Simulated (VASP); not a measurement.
# NbRu (P4/mmm) in VASP: single point with r2SCAN

Aim: the single point of NbRu with r2SCAN.

Program: VASP 6.6.1. These are calculated values, not measurements. Logs are shortened: lines on timing, memory, paths and dates and some standing lists are left out, and cuts for length are marked.

## Step 1: The cell of the first run

Symmetry: P4/mmm, No. 123, tetragonal system. Conventional cell: a = 3.025 Å, b = 3.025 Å, c = 3.343 Å, α = 90.00°, β = 90.00°, γ = 90.00°. Within 3.6 Å of Nb (site symmetry 4/mmm) lie 8 Ru at 2.71 Å and 6 Nb at 3.02 to 3.34 Å. Within 3.6 Å of Ru (site symmetry 4/mmm) lie 8 Nb at 2.71 Å and 6 Ru at 3.02 to 3.34 Å.

## Step 2: Single point, r2SCAN (strain -0.050 along x and y, +0.050 along z)

The input, POSCAR:

```
NbRu
1.0
    3.0248000000      0.0000000000      0.0000000000
    0.0000000000      3.0248000000      0.0000000000
    0.0000000000      0.0000000000      3.3432000000
Nb Ru
1 1
Direct
    0.0000000000      0.0000000000      0.0000000000
    0.5000000000      0.5000000000      0.5000000000
```

The input, INCAR.step1:

```
ALGO = Normal ; EDIFF = 1E-4
ENCUT = 520 ; GGA = PE
ISMEAR = 0 ; LASPH = True
LCHARG = False ; LREAL = False
LWAVE = True ; NBANDS = 20
NELM = 60 ; PREC = Accurate
SIGMA = 0.15
```

The input, INCAR.step2:

```
ALGO = Normal ; EDIFF = 1E-7
ENCUT = 520 ; ISIF = 2
ISMEAR = 0 ; ISTART = 1
LASPH = True ; LCHARG = False
LMIXTAU = True ; LREAL = False
LWAVE = False ; METAGGA = R2SCAN
NBANDS = 20 ; NELM = 60
PREC = Accurate ; SIGMA = 0.15
```

The input, KPOINTS:

```
k-points
0
Gamma
  16 16 16
```

Potentials or basis: VASP PAW PBE potentials, release 64 (Nb_sv, Ru_pv).

Launch:

```sh
cat potpaw_PBE.64/Nb_sv/POTCAR potpaw_PBE.64/Ru_pv/POTCAR > POTCAR
cp INCAR.step1 INCAR
mpirun -np 1 vasp_std > vasp.out
cp INCAR.step2 INCAR
mpirun -np 1 vasp_std > vasp.out
```

OUTCAR:

```text
EDIFF = 1E-7
   ENCUT = 520
   ISIF = 2
   ISMEAR = 0
   ISTART = 1
   LASPH = True
   LREAL = False
   METAGGA = R2SCAN
   NELM = 60
   PREC = Accurate

 ion  position               nearest neighbor table
   1  0.000  0.000  0.000-   2 2.71   2 2.71   2 2.71   2 2.71   2 2.71   2 2.71   2 2.71   2 2.71

   2  0.500  0.500  0.500-   1 2.71   1 2.71   1 2.71   1 2.71   1 2.71   1 2.71   1 2.71   1 2.71

  LATTYP: Found a simple tetragonal cell.
 ALAT       =     3.0248000000
 C/A-ratio  =     1.1052631579

  Lattice vectors:

 A1 = (   3.0248000000,   0.0000000000,   0.0000000000)
 A2 = (   0.0000000000,   3.0248000000,   0.0000000000)
 A3 = (   0.0000000000,   0.0000000000,   3.3432000000)

Analysis of symmetry for initial positions (statically):
=====================================================================
 Subroutine PRICEL returns:
 Original cell was already a primitive cell.

 Routine SETGRP: Setting up the symmetry group for a
 simple tetragonal supercell.

 Subroutine GETGRP returns: Found 16 space group operations
 (whereof 16 operations were pure point group operations)
 out of a pool of 16 trial point group operations.

The static configuration has the point symmetry D_4h.

Analysis of symmetry for dynamics (positions and initial velocities):
=====================================================================
 Subroutine PRICEL returns:
 Original cell was already a primitive cell.

 Routine SETGRP: Setting up the symmetry group for a
 simple tetragonal supercell.

 Subroutine GETGRP returns: Found 16 space group operations
 (whereof 16 operations were pure point group operations)
 out of a pool of 16 trial point group operations.

The dynamic configuration has the point symmetry D_4h.

 Subroutine INISYM returns: Found 16 space group operations
 (whereof 16 operations are pure point group operations),
 and found     1 'primitive' translations

----------------------------------------------------------------------------------------

                                     Primitive cell

  volume of cell :      30.5883

  direct lattice vectors                    reciprocal lattice vectors
     3.024800000  0.000000000  0.000000000     0.330600370  0.000000000  0.000000000
     0.000000000  3.024800000  0.000000000     0.000000000  0.330600370  0.000000000
     0.000000000  0.000000000  3.343200000     0.000000000  0.000000000  0.299114621

  length of vectors
     3.024800000  3.024800000  3.343200000     0.330600370  0.330600370  0.299114621

  position of ions in fractional coordinates (direct lattice)
     0.000000000  0.000000000  0.000000000
     0.500000000  0.500000000  0.500000000

  ion indices of the primitive-cell ions
   primitive index   ion index
                 1           1
                 2           2

----------------------------------------------------------------------------------------

 KPOINTS: k-points

Automatic generation of k-mesh.
 Grid dimensions read from file:
 generate k-points for:   16   16   16

 Generating k-lattice:

  Cartesian coordinates                     Fractional coordinates (reciprocal lattice)
     0.020662523  0.000000000  0.000000000     0.062500000  0.000000000  0.000000000
     0.000000000  0.020662523  0.000000000     0.000000000  0.062500000  0.000000000
     0.000000000  0.000000000  0.018694664     0.000000000  0.000000000  0.062500000

  Length of vectors
     0.020662523  0.020662523  0.018694664

  Shift w.r.t. Gamma in fractional coordinates (k-lattice)
     0.000000000  0.000000000  0.000000000

 Subroutine IBZKPT returns following result:
 ===========================================

 Found    405 irreducible k-points:

 Following reciprocal coordinates:
            Coordinates               Weight
  0.000000  0.000000  0.000000      1.000000
  0.062500  0.000000  0.000000      4.000000
  0.125000  0.000000  0.000000      4.000000
  0.187500  0.000000  0.000000      4.000000
  0.250000  0.000000  0.000000      4.000000
  0.312500  0.000000  0.000000      4.000000
[... 16 lines left out ...]
  0.437500  0.125000  0.000000      8.000000
  0.500000  0.125000  0.000000      4.000000
 [... further k-points ...]
   k-points           NKPTS =    405   k-points in BZ     NKDIM =    405   number of bands    NBANDS=     20
   number of dos      NEDOS =    301   number of ions     NIONS =      2
   total plane-waves  NPLWV =  16128
   dimension x,y,z NGX =    24 NGY =   24 NGZ =   28
   dimension x,y,z NGXF=    48 NGYF=   48 NGZF=   56
   ions per type =               1   1
   NGX,Y,Z   is equivalent  to a cutoff of  13.19, 13.19, 13.92 a.u.
   NGXF,Y,Z  is equivalent  to a cutoff of  26.38, 26.38, 27.85 a.u.
 SYSTEM =  unknown system
   PREC   = accura    normal or accurate (medium, high low for compatibility)
   ISTART =      1    job   : 0-new  1-cont  2-samecut
   ICHARG =      0    charge: 1-file 2-atom 10-const
   ISPIN  =      1    spin polarized calculation?
   LNONCOLLINEAR =      F non collinear calculations
   LSORBIT =      F    spin-orbit coupling
   LASPH  =      T    aspherical Exc in radial PAW
   ENCUT  =  520.0 eV  38.22 Ry    6.18 a.u.   5.62  5.62  6.22*2*pi/ulx,y,z
   NELM   =     60;   NELMIN=  2; NELMDL=  0     # of ELM steps
   EDIFF  = 0.1E-06   stopping-criterion for ELM
   LREAL  =      F    real-space projection
   EDIFFG = 0.1E-05   stopping-criterion for IOM
   NSW    =      0    number of steps for IOM
   IBRION =     -1    ionic relax: 0-MD 1-quasi-New 2-CG
   NFREE  =      0    steps in history (QN), initial steepest desc. (CG)
   ISIF   =      2    stress and relaxation
   ISYM   =      2    0-nonsym 1-usesym 2-fastsym
   POTIM  = 0.5000    time-step for ionic-motion
   TEBEG  =    0.0;   TEEND  =   0.0 temperature during run
   PSTRESS=    0.0 pullay stress
   NELECT =      27.0000    total number of electrons
   NUPDOWN=      -1.0000    fix difference up-down
   EMIN   =  10.00;   EMAX   =-10.00  energy-range for DOS
   EFERMI =   0.00;   METHOD = LEGACY
   ISMEAR =     0;   SIGMA  =   0.15  broadening in eV -4-tet -1-fermi 0-gaus
   EFERMI_NEDOS =   21; number of points for ismear=-14 and -15
   IALGO  =     38    algorithm
   IMIX   =      4    mixing-type and parameters
     AMIX     =   0.40;   BMIX     =  1.00
     AMIX_MAG =   1.60;   BMIX_MAG =  1.00
  volume/ion in A,a.u.               =      15.29       103.21
  Fermi-wavevector in a.u.,A,eV,Ry     =   1.570402  2.967630 33.554180  2.466163
  Thomas-Fermi vector in A             =   2.672141
   LORBIT       =      0    0 simple, 1 ext, 2 COOP (PROOUT), +10 PAW based schemes
   METAGGA = R2SCAN    functional components
   LHFCALC =     F    Hartree Fock is set to
   AEXX    =    0.0000 exact exchange contribution
   IVDW    =     0    specifies the selected vdW correction
   LEPSILON=     F    determine dielectric tensor
   LRPA    =     F    only Hartree local field effects (RPA)
 non-spin polarized calculation
 Gauss-broadening in eV      SIGMA  =   0.15
  energy-cutoff  :      520.00
  volume of cell :       30.59
 maximum number of plane-waves:       840
 NGX is ok and might be reduce to    24
   NGX = 11   NGY = 11   NGZ = 13

 number of electron      27.0000001 magnetization

 Free energy of the ion-electron system (eV)
  ---------------------------------------------------
  ext. energy  EPLUGINS =         0.00000000
  ---------------------------------------------------
  free energy    TOTEN  =       -50.72801586 eV

  energy without entropy =      -50.70414165  energy(sigma->0) =      -50.71607876

 E-fermi :  13.0084     XC(G=0): -14.6087

 val. band max:       13.0051351618   @ k =   0.4375   0.0000   0.2500
 cond. band min:      13.0098508172   @ k =   0.5000   0.0625   0.2500
 fundamental gap:      0.0047156553
 Fermi energy:        13.0083992609

 k-point     1 :       0.0000    0.0000    0.0000
  band No.  band energies     occupation
      1     -44.2872      2.00000
      2     -31.3742      2.00000
      3     -31.2990      2.00000
      4     -31.2990      2.00000
      5     -19.4975      2.00000
      6     -19.3287      2.00000
[... 12 lines left out ...]
     19      20.4611      0.00000
     20      21.7387      0.00000

 k-point     2 :       0.0625    0.0000    0.0000
  band No.  band energies     occupation
      1     -44.2851      2.00000
      2     -31.3730      2.00000
      3     -31.3057      2.00000
      4     -31.2980      2.00000
      5     -19.4970      2.00000
      6     -19.3548      2.00000
[... 12 lines left out ...]
     19      20.9761      0.00000
     20      21.7374      0.00000

 k-point     3 :       0.1250    0.0000    0.0000
  band No.  band energies     occupation
      1     -44.2792      2.00000
      2     -31.3695      2.00000
      3     -31.3247      2.00000
      4     -31.2954      2.00000
      5     -19.4958      2.00000
      6     -19.4285      2.00000
[... 12 lines left out ...]
     19      22.1209      0.00000
     20      22.1770      0.00000

 k-point     4 :       0.1875    0.0000    0.0000
  band No.  band energies     occupation
      1     -44.2704      2.00000
      2     -31.3644      2.00000
      3     -31.3531      2.00000
      4     -31.2914      2.00000
      5     -19.5375      2.00000
      6     -19.4940      2.00000
[... 12 lines left out ...]
     19      21.2009      0.00000
     20      21.9821      0.00000

 k-point     5 :       0.2500    0.0000    0.0000
  band No.  band energies     occupation
      1     -44.2599      2.00000
      2     -31.3863      2.00000
      3     -31.3584      2.00000
      4     -31.2868      2.00000
      5     -19.6639      2.00000
      6     -19.4918      2.00000
[... 12 lines left out ...]
     19      20.1823      0.00000
     20      21.7380      0.00000
[... 353 lines left out ...]
      6     -19.4815      2.00000
[... 12 lines left out ...]
     19      19.9226      0.00000
     20      21.7378      0.00000

 k-point    22 :       0.3750    0.1250    0.0000
  band No.  band energies     occupation
      1     -44.2312      2.00000
      2     -31.4482      2.00000
      3     -31.3439      2.00000
      4     -31.3083      2.00000
      5     -19.8737      2.00000
      6     -19.4782      2.00000
[... 12 lines left out ...]
     19      19.1343      0.00000
     20      21.7378      0.00000

 k-point    23 :       0.4375    0.1250    0.0000
  band No.  band energies     occupation
      1     -44.2250      2.00000
      2     -31.4672      2.00000
      3     -31.3406      2.00000
      4     -31.3063      2.00000
      5     -19.9403      2.00000
      6     -19.4760      2.00000
[... 12 lines left out ...]
     19      18.7107      0.00000
     20      21.7377      0.00000

 k-point    24 :       0.5000    0.1250    0.0000
  band No.  band energies     occupation
      1     -44.2229      2.00000
      2     -31.4739      2.00000
      3     -31.3395      2.00000
      4     -31.3057      2.00000
      5     -19.9635      2.00000
      6     -19.4752      2.00000
[... 12 lines left out ...]
     19      18.5998      0.00000
     20      21.7377      0.00000

 [... further k-points ...]

------------------------ aborting loop because EDIFF is reached ----------------------------------------

  FORCE on cell =-STRESS in cart. coord.  units (eV):
  Direction    XX          YY          ZZ          XY          YZ          ZX
  --------------------------------------------------------------------------------------
  -------------------------------------------------------------------------------------
  Total        1.6120802      1.6120802      1.7167811      0.0000000      0.0000000      0.0000000
  in kB       84.4386997     84.4386997     89.9227992      0.0000000      0.0000000      0.0000000
  external PRESSURE =      86.2667329 kB  Pullay stress =       0.0000000 kB

 VOLUME and BASIS-vectors are now :
 -----------------------------------------------------------------------------
  energy-cutoff  :      520.00
  volume of cell :       30.59
      direct lattice vectors                 reciprocal lattice vectors
     3.024800000  0.000000000  0.000000000     0.330600370  0.000000000  0.000000000
     0.000000000  3.024800000  0.000000000     0.000000000  0.330600370  0.000000000
     0.000000000  0.000000000  3.343200000     0.000000000  0.000000000  0.299114621

 POSITION                                       TOTAL-FORCE (eV/Angst)
 -----------------------------------------------------------------------------------
      0.00000      0.00000      0.00000         0.000000      0.000000      0.000000
      1.51240      1.51240      1.67160         0.000000      0.000000      0.000000
 -----------------------------------------------------------------------------------
    total drift:                                0.000000      0.000000     -0.000000

  FREE ENERGIE OF THE ION-ELECTRON SYSTEM (eV)
  ---------------------------------------------------
  free  energy   TOTEN  =       -50.7280158635 eV

  energy  without entropy=      -50.7041416479  energy(sigma->0) =      -50.71607876
```

It took 22 min on 1 thread of Oxide Virtual Turin-like, shared host; peak memory 0.32 GiB.

Results:

```yaml
Free_energy: -50.7280 eV
Pressure: 8.6 GPa
Band_gap_on_the_k_mesh: zero (an odd number of electrons rules out a gap without spin polarisation)
```

Stress tensor (GPa, compression positive):
```
8.44 0.00 0.00
0.00 8.44 0.00
0.00 0.00 8.99
```

Levels at points of the mesh, in eV from the Fermi level:
```csv
k point,band 11,band 12,band 13,band 14,band 15,band 16
"(0.00, 0.00, 0.00)",-2.57,-2.57,-1.68,0.39,1.73,3.90
"(0.50, 0.00, 0.00)",-2.73,-2.27,-2.15,-1.34,-0.91,0.20
"(0.50, 0.50, 0.00)",-4.89,0.47,1.22,1.89,1.89,2.74
"(0.00, 0.00, 0.50)",-2.79,-1.94,-1.94,-0.94,0.32,0.47
"(0.50, 0.00, 0.50)",-3.74,-0.78,0.69,0.93,1.00,1.17
"(0.50, 0.50, 0.50)",-3.43,-2.81,-2.81,-0.24,0.51,3.46
```

Caveat: the cell differs from its parent crystal (strain -0.050 along x and y, +0.050 along z); the cell stands under pressure; the PAW data sets were made with another functional, which shifts forces and pressure a little.
